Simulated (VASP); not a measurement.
# La2Zr2O7 (Fd-3m) in VASP: single point with r2SCAN

Aim: the single point of La2Zr2O7 with r2SCAN.

Program: VASP 6.6.1. These are calculated values, not measurements. Logs are shortened: lines on timing, memory, paths and dates and some standing lists are left out, and cuts for length are marked.

## (1) The cell of the first run

The structure is cubic, space group Fd-3m (No. 227). Conventional cell: a = 10.786 Å, b = 10.786 Å, c = 10.786 Å, α = 90.00°, β = 90.00°, γ = 90.00°. Within 3.1 Å of La (site symmetry -3m) lie 8 O at 2.34 to 2.63 Å. Within 2.8 Å of Zr (site symmetry -3m) lie 6 O at 2.10 Å. O (site symmetry 2mm) has 2 Zr at 2.10 Å and 2 La at 2.63 Å and 4 O at 2.78 Å within 2.8 Å. Within 3.1 Å of O (site symmetry -43m) lie 4 La at 2.34 Å.

## (2) Single point, r2SCAN

POSCAR

```
La2Zr2O7
1.0
    0.0000000000      5.3930000000      5.3930000000
    5.3930000000      0.0000000000      5.3930000000
    5.3930000000      5.3930000000      0.0000000000
La Zr O
4 4 14
Direct
    0.1250000000      0.1250000000      0.1250000000
    0.6250000000      0.1250000000      0.1250000000
    0.1250000000      0.1250000000      0.6250000000
    0.1250000000      0.6250000000      0.1250000000
    0.6250000000      0.6250000000      0.6250000000
    0.1250000000      0.6250000000      0.6250000000
    0.6250000000      0.6250000000      0.1250000000
    0.6250000000      0.1250000000      0.6250000000
    0.7068507124      0.2931492876      0.2931492876
    0.5431492876      0.9568507124      0.5431492876
    0.2931492876      0.7068507124      0.7068507124
    0.9568507124      0.5431492876      0.9568507124
    0.2931492876      0.7068507124      0.2931492876
    0.5431492876      0.5431492876      0.9568507124
    0.7068507124      0.2931492876      0.7068507124
    0.9568507124      0.9568507124      0.5431492876
    0.5431492876      0.9568507124      0.9568507124
    0.2931492876      0.2931492876      0.7068507124
    0.9568507124      0.5431492876      0.5431492876
    0.7068507124      0.7068507124      0.2931492876
    0.0000000000      0.0000000000      0.0000000000
    0.2500000000      0.2500000000      0.2500000000
```

INCAR.step1

```
ALGO = Normal ; EDIFF = 1E-4
ENCUT = 520 ; GGA = PE
ISMEAR = 0 ; LASPH = True
LCHARG = False ; LREAL = Auto
LWAVE = True ; NBANDS = 105
NELM = 80 ; PREC = Accurate
SIGMA = 0.01
```

INCAR.step2

```
ALGO = Normal ; EDIFF = 1E-6
ENCUT = 520 ; ISIF = 2
ISMEAR = 0 ; ISTART = 1
LASPH = True ; LCHARG = False
LMIXTAU = True ; LREAL = Auto
LWAVE = False ; METAGGA = R2SCAN
NBANDS = 105 ; NELM = 80
PREC = Accurate ; SIGMA = 0.01
```

KPOINTS

```
k-points
0
Gamma
  3 3 3
```

Potentials or basis: VASP PAW PBE potentials, release 64 (La, Zr_sv, O).

Launch:

```sh
> cat potpaw_PBE.64/La/POTCAR potpaw_PBE.64/Zr_sv/POTCAR potpaw_PBE.64/O/POTCAR > POTCAR
> cp INCAR.step1 INCAR
> mpirun -np 1 vasp_std > vasp.out
> cp INCAR.step2 INCAR
> mpirun -np 1 vasp_std > vasp.out
```

OUTCAR:

```text
EDIFF = 1E-6
   ENCUT = 520
   ISIF = 2
   ISMEAR = 0
   ISTART = 1
   LASPH = True
   LREAL = Auto
   METAGGA = R2SCAN
   NELM = 80
   PREC = Accurate

 ion  position               nearest neighbor table
   1  0.125  0.125  0.125-  21 2.34  22 2.34  13 2.63  16 2.63  17 2.63  18 2.63   9 2.63  12 2.63

   2  0.625  0.125  0.125-  21 2.34  22 2.34  14 2.63  15 2.63  17 2.63  20 2.63   9 2.63  10 2.63

   3  0.125  0.125  0.625-  21 2.34  22 2.34  15 2.63  16 2.63  18 2.63  19 2.63  10 2.63  11 2.63

   4  0.125  0.625  0.125-  21 2.34  22 2.34  13 2.63  14 2.63  19 2.63  20 2.63  11 2.63  12 2.63

   5  0.625  0.625  0.625-  10 2.10  11 2.10  14 2.10  15 2.10  19 2.10  20 2.10   6 3.81   7 3.81
                             8 3.81   7 3.81   8 3.81   6 3.81
   6  0.125  0.625  0.625-  12 2.10  13 2.10  16 2.10  18 2.10  11 2.10  19 2.10   5 3.81   7 3.81
                             8 3.81   5 3.81   7 3.81   8 3.81
   7  0.625  0.625  0.125-   9 2.10  12 2.10  13 2.10  17 2.10  14 2.10  20 2.10   5 3.81   5 3.81
                             6 3.81   8 3.81   8 3.81   6 3.81
   8  0.625  0.125  0.625-   9 2.10  16 2.10  17 2.10  18 2.10  15 2.10  10 2.10   5 3.81   7 3.81
                             5 3.81   6 3.81   7 3.81   6 3.81
   9  0.707  0.293  0.293-   7 2.10   8 2.10   1 2.63   2 2.63
  10  0.543  0.957  0.543-   5 2.10   8 2.10   2 2.63   3 2.63
  11  0.293  0.707  0.707-   5 2.10   6 2.10   3 2.63   4 2.63
  12  0.957  0.543  0.957-   6 2.10   7 2.10   1 2.63   4 2.63
  13  0.293  0.707  0.293-   6 2.10   7 2.10   1 2.63   4 2.63
  14  0.543  0.543  0.957-   5 2.10   7 2.10   2 2.63   4 2.63
  15  0.707  0.293  0.707-   5 2.10   8 2.10   2 2.63   3 2.63
  16  0.957  0.957  0.543-   6 2.10   8 2.10   1 2.63   3 2.63
  17  0.543  0.957  0.957-   7 2.10   8 2.10   1 2.63   2 2.63
  18  0.293  0.293  0.707-   6 2.10   8 2.10   1 2.63   3 2.63
  19  0.957  0.543  0.543-   5 2.10   6 2.10   3 2.63   4 2.63
  20  0.707  0.707  0.293-   5 2.10   7 2.10   2 2.63   4 2.63
  21  0.000  0.000  0.000-   2 2.34   3 2.34   4 2.34   1 2.34
  22  0.250  0.250  0.250-   2 2.34   3 2.34   4 2.34   1 2.34

  LATTYP: Found a face centered cubic cell.
 ALAT       =    10.7860000000

  Lattice vectors:

 A1 = (   0.0000000000,   5.3930000000,   5.3930000000)
 A2 = (   5.3930000000,   0.0000000000,   5.3930000000)
 A3 = (   5.3930000000,   5.3930000000,   0.0000000000)

Analysis of symmetry for initial positions (statically):
=====================================================================
 Subroutine PRICEL returns:
 Original cell was already a primitive cell.

 Routine SETGRP: Setting up the symmetry group for a
 face centered cubic supercell.

 Subroutine GETGRP returns: Found 48 space group operations
 (whereof 24 operations were pure point group operations)
 out of a pool of 48 trial point group operations.

The static configuration has the point symmetry T_d .
 The point group associated with its full space group is O_h .

Analysis of symmetry for dynamics (positions and initial velocities):
=====================================================================
 Subroutine PRICEL returns:
 Original cell was already a primitive cell.

 Routine SETGRP: Setting up the symmetry group for a
 face centered cubic supercell.

 Subroutine GETGRP returns: Found 48 space group operations
 (whereof 24 operations were pure point group operations)
 out of a pool of 48 trial point group operations.

The dynamic configuration has the point symmetry T_d .
 The point group associated with its full space group is O_h .

 Subroutine INISYM returns: Found 48 space group operations
 (whereof 24 operations are pure point group operations),
 and found     1 'primitive' translations

----------------------------------------------------------------------------------------

                                     Primitive cell

  volume of cell :     313.7049

  direct lattice vectors                    reciprocal lattice vectors
     0.000000000  5.393000000  5.393000000    -0.092712776  0.092712776  0.092712776
     5.393000000  0.000000000  5.393000000     0.092712776 -0.092712776  0.092712776
     5.393000000  5.393000000  0.000000000     0.092712776  0.092712776 -0.092712776

  length of vectors
     7.626853742  7.626853742  7.626853742     0.160583238  0.160583238  0.160583238

  position of ions in fractional coordinates (direct lattice)
     0.125000000  0.125000000  0.125000000
     0.625000000  0.125000000  0.125000000
     0.125000000  0.125000000  0.625000000
     0.125000000  0.625000000  0.125000000
     0.625000000  0.625000000  0.625000000
     0.125000000  0.625000000  0.625000000
[... 14 lines left out ...]
     0.000000000  0.000000000  0.000000000
     0.250000000  0.250000000  0.250000000

  ion indices of the primitive-cell ions
   primitive index   ion index
                 1           1
                 2           2
                 3           3
                 4           4
                 5           5
                 6           6
[... 14 lines left out ...]
                21          21
                22          22

----------------------------------------------------------------------------------------

 KPOINTS: k-points

Automatic generation of k-mesh.
 Grid dimensions read from file:
 generate k-points for:    3    3    3

 Generating k-lattice:

  Cartesian coordinates                     Fractional coordinates (reciprocal lattice)
    -0.030904259  0.030904259  0.030904259     0.333333333  0.000000000  0.000000000
     0.030904259 -0.030904259  0.030904259     0.000000000  0.333333333  0.000000000
     0.030904259  0.030904259 -0.030904259     0.000000000  0.000000000  0.333333333

  Length of vectors
     0.053527746  0.053527746  0.053527746

  Shift w.r.t. Gamma in fractional coordinates (k-lattice)
     0.000000000  0.000000000  0.000000000

 Subroutine IBZKPT returns following result:
 ===========================================

 Found      4 irreducible k-points:

 Following reciprocal coordinates:
            Coordinates               Weight
  0.000000  0.000000  0.000000      1.000000
  0.333333  0.000000  0.000000      8.000000
  0.333333  0.333333  0.000000      6.000000
 -0.333333  0.333333  0.000000     12.000000
   k-points           NKPTS =      4   k-points in BZ     NKDIM =      4   number of bands    NBANDS=    105
   number of dos      NEDOS =    301   number of ions     NIONS =     22
   total plane-waves  NPLWV = 216000
   dimension x,y,z NGX =    60 NGY =   60 NGZ =   60
   dimension x,y,z NGXF=   120 NGYF=  120 NGZF=  120
   ions per type =               4   4  14
   NGX,Y,Z   is equivalent  to a cutoff of  13.08, 13.08, 13.08 a.u.
   NGXF,Y,Z  is equivalent  to a cutoff of  26.16, 26.16, 26.16 a.u.
 SYSTEM =  unknown system
   PREC   = accura    normal or accurate (medium, high low for compatibility)
   ISTART =      1    job   : 0-new  1-cont  2-samecut
   ICHARG =      0    charge: 1-file 2-atom 10-const
   ISPIN  =      1    spin polarized calculation?
   LNONCOLLINEAR =      F non collinear calculations
   LSORBIT =      F    spin-orbit coupling
   LASPH  =      T    aspherical Exc in radial PAW
   ENCUT  =  520.0 eV  38.22 Ry    6.18 a.u.  14.18 14.18 14.18*2*pi/ulx,y,z
   NELM   =     80;   NELMIN=  2; NELMDL=  0     # of ELM steps
   EDIFF  = 0.1E-05   stopping-criterion for ELM
   LREAL  =      T    real-space projection
   EDIFFG = 0.1E-04   stopping-criterion for IOM
   NSW    =      0    number of steps for IOM
   IBRION =     -1    ionic relax: 0-MD 1-quasi-New 2-CG
   NFREE  =      0    steps in history (QN), initial steepest desc. (CG)
   ISIF   =      2    stress and relaxation
   ISYM   =      2    0-nonsym 1-usesym 2-fastsym
   POTIM  = 0.5000    time-step for ionic-motion
   TEBEG  =    0.0;   TEEND  =   0.0 temperature during run
   PSTRESS=    0.0 pullay stress
   NELECT =     176.0000    total number of electrons
   NUPDOWN=      -1.0000    fix difference up-down
   EMIN   =  10.00;   EMAX   =-10.00  energy-range for DOS
   EFERMI =   0.00;   METHOD = LEGACY
   ISMEAR =     0;   SIGMA  =   0.01  broadening in eV -4-tet -1-fermi 0-gaus
   EFERMI_NEDOS =   21; number of points for ismear=-14 and -15
   IALGO  =     38    algorithm
   IMIX   =      4    mixing-type and parameters
     AMIX     =   0.40;   BMIX     =  1.00
     AMIX_MAG =   1.60;   BMIX_MAG =  1.00
  volume/ion in A,a.u.               =      14.26        96.23
  Fermi-wavevector in a.u.,A,eV,Ry     =   1.350222  2.551550 24.804788  1.823100
  Thomas-Fermi vector in A             =   2.477745
   LORBIT       =      0    0 simple, 1 ext, 2 COOP (PROOUT), +10 PAW based schemes
   METAGGA = R2SCAN    functional components
   LHFCALC =     F    Hartree Fock is set to
   AEXX    =    0.0000 exact exchange contribution
   IVDW    =     0    specifies the selected vdW correction
   LEPSILON=     F    determine dielectric tensor
   LRPA    =     F    only Hartree local field effects (RPA)
 non-spin polarized calculation
 Gauss-broadening in eV      SIGMA  =   0.01
  energy-cutoff  :      520.00
  volume of cell :      313.70
 maximum number of plane-waves:      8468
 NGX is ok and might be reduce to    60
   NGX = 29   NGY = 29   NGZ = 29

 number of electron     175.9999984 magnetization

 Free energy of the ion-electron system (eV)
  ---------------------------------------------------
  ext. energy  EPLUGINS =         0.00000000
  ---------------------------------------------------
  free energy    TOTEN  =      -378.07093551 eV

  energy without entropy =     -378.07093551  energy(sigma->0) =     -378.07093551

 E-fermi :   5.2718     XC(G=0): -11.3590

 val. band max:        5.1597422141   @ k =   0.0000   0.0000   0.0000
 cond. band min:       9.7033243876   @ k =   0.0000   0.0000   0.0000
 fundamental gap:      4.5435821735
 Fermi energy:         5.2717814077

 k-point     1 :       0.0000    0.0000    0.0000
  band No.  band energies     occupation
      1     -43.2667      2.00000
      2     -43.2482      2.00000
      3     -43.2482      2.00000
      4     -43.2482      2.00000
      5     -25.6055      2.00000
      6     -25.4067      2.00000
[... 401 lines left out ...]
     99      10.8622      0.00000
    100      10.8664      0.00000
 [bands above 100 left out]

------------------------ aborting loop because EDIFF is reached ----------------------------------------

  FORCE on cell =-STRESS in cart. coord.  units (eV):
  Direction    XX          YY          ZZ          XY          YZ          ZX
  --------------------------------------------------------------------------------------
  -------------------------------------------------------------------------------------
  Total        2.5133924      2.5133924      2.5133924      0.0000000      0.0000000      0.0000000
  in kB       12.8365888     12.8365888     12.8365888      0.0000000      0.0000000      0.0000000
  external PRESSURE =      12.8365888 kB  Pullay stress =       0.0000000 kB

 VOLUME and BASIS-vectors are now :
 -----------------------------------------------------------------------------
  energy-cutoff  :      520.00
  volume of cell :      313.70
      direct lattice vectors                 reciprocal lattice vectors
     0.000000000  5.393000000  5.393000000    -0.092712776  0.092712776  0.092712776
     5.393000000  0.000000000  5.393000000     0.092712776 -0.092712776  0.092712776
     5.393000000  5.393000000  0.000000000     0.092712776  0.092712776 -0.092712776

 POSITION                                       TOTAL-FORCE (eV/Angst)
 -----------------------------------------------------------------------------------
      1.34825      1.34825      1.34825        -0.000000     -0.000000     -0.000000
      1.34825      4.04475      4.04475        -0.000000     -0.000000     -0.000000
      4.04475      4.04475      1.34825        -0.000000     -0.000000     -0.000000
      4.04475      1.34825      4.04475        -0.000000     -0.000000     -0.000000
      6.74125      6.74125      6.74125        -0.000000     -0.000000     -0.000000
      6.74125      4.04475      4.04475        -0.000000     -0.000000     -0.000000
[... 14 lines left out ...]
      0.00000      0.00000      0.00000        -0.000000     -0.000000     -0.000000
      2.69650      2.69650      2.69650        -0.000000     -0.000000     -0.000000
 -----------------------------------------------------------------------------------
    total drift:                               -0.000000      0.000000      0.000000

  FREE ENERGIE OF THE ION-ELECTRON SYSTEM (eV)
  ---------------------------------------------------
  free  energy   TOTEN  =      -378.0709355109 eV

  energy  without entropy=     -378.0709355109  energy(sigma->0) =     -378.07093551
```

Run time: 40 min. Hardware: 1 thread of Intel Xeon 6975P-C (Granite Rapids), shared host; peak memory 0.62 GiB.

Results:

```yaml
Free_energy: -378.0709 eV
Pressure: 1.3 GPa
Largest_force: 0.030 eV/Å
Band_gap_on_the_k_mesh: 4.54 eV, direct
```

Forces on the atoms (eV/Å):
```
La   0.000  0.000  0.000
La   0.000  0.000  0.000
La   0.000  0.000  0.000
La   0.000  0.000  0.000
Zr   0.000  0.000  0.000
Zr   0.000  0.000  0.000
Zr   0.000  0.000  0.000
Zr   0.000  0.000  0.000
O   -0.030  0.000  0.000
O    0.000 -0.030  0.000
O    0.030  0.000  0.000
O    0.000  0.030  0.000
O    0.000 -0.030  0.000
O    0.000  0.000 -0.030
O    0.000  0.030  0.000
O    0.000  0.000  0.030
O    0.030  0.000  0.000
O    0.000  0.000 -0.030
O   -0.030  0.000  0.000
O    0.000  0.000  0.030
O    0.000  0.000  0.000
O    0.000  0.000  0.000
```

Levels at points of the mesh, in eV from the valence-band top:
```tsv
k point	band 84	band 85	band 86	band 87	band 88	band 89	band 90	band 91	band 92	band 93
(0.00, 0.00, 0.00)	-0.47	-0.47	0.00	0.00	0.00	4.54	5.36	5.36	5.41	5.41
```

Caveat: the PAW data sets were made with another functional, which shifts forces and pressure a little; spin-orbit coupling is left out, which moves the levels of the heavy elements. A k mesh can miss the band edges.
